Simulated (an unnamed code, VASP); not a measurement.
## EuNi3: VASP beside the unnamed code

```
Eu Ni
1.0
     3.80856    0.00000    0.00000
     0.00000    3.80856    0.00000
     0.00000    0.00000    3.80856
Eu Ni
1 3
Direct
  0.00000 0.00000 0.00000
  0.50000 0.00000 0.50000
  0.00000 0.50000 0.50000
  0.50000 0.50000 0.00000
```

The cell comes from a database or a generator and needn't be the stable form of this composition.

Alike in both runs: task single point; functional PBE; k mesh 7 × 7 × 7; occupations fermi-dirac, width 0.05 eV; collinear spin.

|  | VASP | unnamed code |
| --- | --- | --- |
| version | VASP 6.6.1 | unnamed code |
| potentials or method | VASP PAW PBE potentials, release 64 (Eu, Ni) | unnamed-code PAW |
| plane-wave cutoff (eV) | 520 | 420 |
| valence electrons in the cell | 47 | 71 |

```tsv
	VASP	unnamed code	unnamed code less VASP
gap on the k mesh at the Fermi level (eV)	none	none	-
pressure (GPa)	9.2	9.0	-0.25
net moment per atom (μB)	1.48	1.48	-0.008
size of the moment on the site where the two differ most (μB)	6.27	6.29	+0.018
```

Site moments also hang on the region over which each program counts them. A gap of «none» marks a metal or a gap that the smearing closes. The two sets of potentials don't hold the same shells in valence.

Caveats: spin-orbit coupling is left out, which moves the levels of the heavy elements; without U or exact exchange the f levels are misplaced, which can close gaps and shift moments and volumes; the starting moments weren't kept (unnamed code). The state reached can hang on the start; a lower one may exist.

Cost of the runs:

- unnamed code: 22 s of wall time on 2 threads of an AMD EPYC 7571, started by `dft run input.yaml --threads 2 --pin off --max-ram 5120MiB --backend cpu --events-out ev --progress --plain --runs-dir out`.

Each time is that of a single run on a host shared with other jobs, which can slow it. A run may also have computed things that aren't shown. The unnamed code was a development build.
